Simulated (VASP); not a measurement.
## InPt3: electric field gradients with PBEsol

InPt3:

```
In Pt
1.0
     3.98800   -0.01994   -0.01994
    -0.01994    3.98800   -0.01994
    -0.01994   -0.01994    3.98800
In Pt
1 3
Direct
  0.00000 0.00000 0.00000
  0.50000 0.50000 0.00000
  0.00000 0.50000 0.50000
  0.50000 0.00000 0.50000
```

This cell differs from its parent crystal: equal xy, yz and zx shear strains of -1 %.

* Program: VASP 6.6.1
* Task: electric field gradients
* Functional: PBEsol
* Potentials or basis: VASP PAW PBE potentials, release 64 (In_d, Pt)
* Cutoff: 520 eV
* k mesh: 10 × 10 × 10
* Occupations: fermi-dirac, width 0.05 eV
* Spin: no spin polarisation
* Dipole correction: no
* Further INCAR settings: ALGO = Normal; EDIFF = 1e-08; NBANDS = 30

```yaml
Pressure: 0.8 GPa
Band_gap_on_the_k_mesh: zero (an odd number of electrons rules out a gap without spin polarisation)
Largest_electric_field_gradient_by_atom: In -13.9; Pt -93.6 V/Å²
```

Stress tensor (GPa, compression positive):
```
0.81 0.96 0.96
0.96 0.81 0.96
0.96 0.96 0.81
```

Levels at points of the mesh, in eV from the Fermi level:
| k point | band 20 | band 21 | band 22 | band 23 | band 24 | band 25 |
| --- | --- | --- | --- | --- | --- | --- |
| (0.00, 0.00, 0.00) | 0.30 | 0.30 | 0.51 | 0.51 | 0.53 | 5.73 |
| (0.50, 0.00, 0.00) | -1.90 | -0.73 | 0.52 | 4.06 | 5.77 | 5.84 |
| (0.50, 0.50, 0.00) | -1.61 | -1.54 | -0.52 | 1.43 | 1.60 | 7.21 |
| (0.50, 0.50, 0.50) | -1.51 | -0.35 | 0.01 | 0.12 | 0.12 | 3.23 |

Electric field gradients, principal values (V/Å²):
| atom | least | middle | greatest (by size) |
| --- | --- | --- | --- |
| 1 In | 6.975 | 6.975 | -13.950 |
| 2 Pt | 43.817 | 49.825 | -93.642 |
| 3 Pt | 43.817 | 49.825 | -93.642 |
| 4 Pt | 43.817 | 49.825 | -93.642 |

Wall time 71 s on 1 thread of Intel(R) Xeon(R) 6975P-C (Granite Rapids) (shared host), peak memory 0.31 GiB.

Caveat: the cell differs from its parent crystal (equal xy, yz and zx shear strains of -1 %); without QUAD_EFG the Cq values of the log hold for a quadrupole moment of 1 mb, not for the nuclei; the PAW data sets were made with another functional, which shifts forces and pressure a little; spin-orbit coupling is left out, which moves the levels of the heavy elements.
